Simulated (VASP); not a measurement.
A run of VASP 6.6.1 is set up as follows.

File INCAR:

```
PREC     = Accurate       # precision mode
ENCUT    = 520            # plane-wave cutoff, eV
EDIFF    = 1E-7           # SCF threshold, eV
ISMEAR   = -1             # smearing method
SIGMA    = 0.03           # smearing width, eV
LREAL    = F              # projectors in reciprocal space
LASPH    = T              # aspherical terms in the spheres
NELM     = 100            # most SCF steps
ALGO     = Normal         # electronic algorithm
ISIF     = 2              # what is computed and relaxed
LWAVE    = F              # write WAVECAR
LCHARG   = T              # write CHGCAR
GGA      = PS             # functional
LELF     = T              # ELF
LVHAR    = T            
NBANDS   = 20             # bands
```

The input KPOINTS:

```
regular mesh
0
Gamma
  11 11 11
```

POSCAR

```
NbRu
1.0
    3.1840000000      0.0000000000      0.0000000000
    0.0000000000      3.1840000000      0.0000000000
    0.0000000000      0.0000000000      3.1203200000
Nb Ru
1 1
Direct
    0.0000000000      0.0000000000      0.0000000000
    0.5000000000      0.5000000000      0.5000000000
```

Potentials or basis: VASP PAW PBE potentials, release 64 (Nb_sv, Ru_pv).

Launch:

```console
$ cat potpaw_PBE.64/Nb_sv/POTCAR potpaw_PBE.64/Ru_pv/POTCAR > POTCAR
$ mpirun -np 1 vasp_std > vasp.out
```

Task: Predict the pressure.

Result: -5.7 GPa.

Stress tensor (GPa, compression positive):
```
-5.61  0.00  0.00
 0.00 -5.61  0.00
 0.00  0.00 -5.84
```

Caveat: the cell differs from its parent crystal (zz strain of -2 %); the PAW data sets were made with another functional, which shifts forces and pressure a little.

Timing: the PBEsol single point behind this (2 atoms in its input) needed 89 s of wall time on one MPI rank of Intel Xeon 8259CL. The host was shared, so the time is rough.
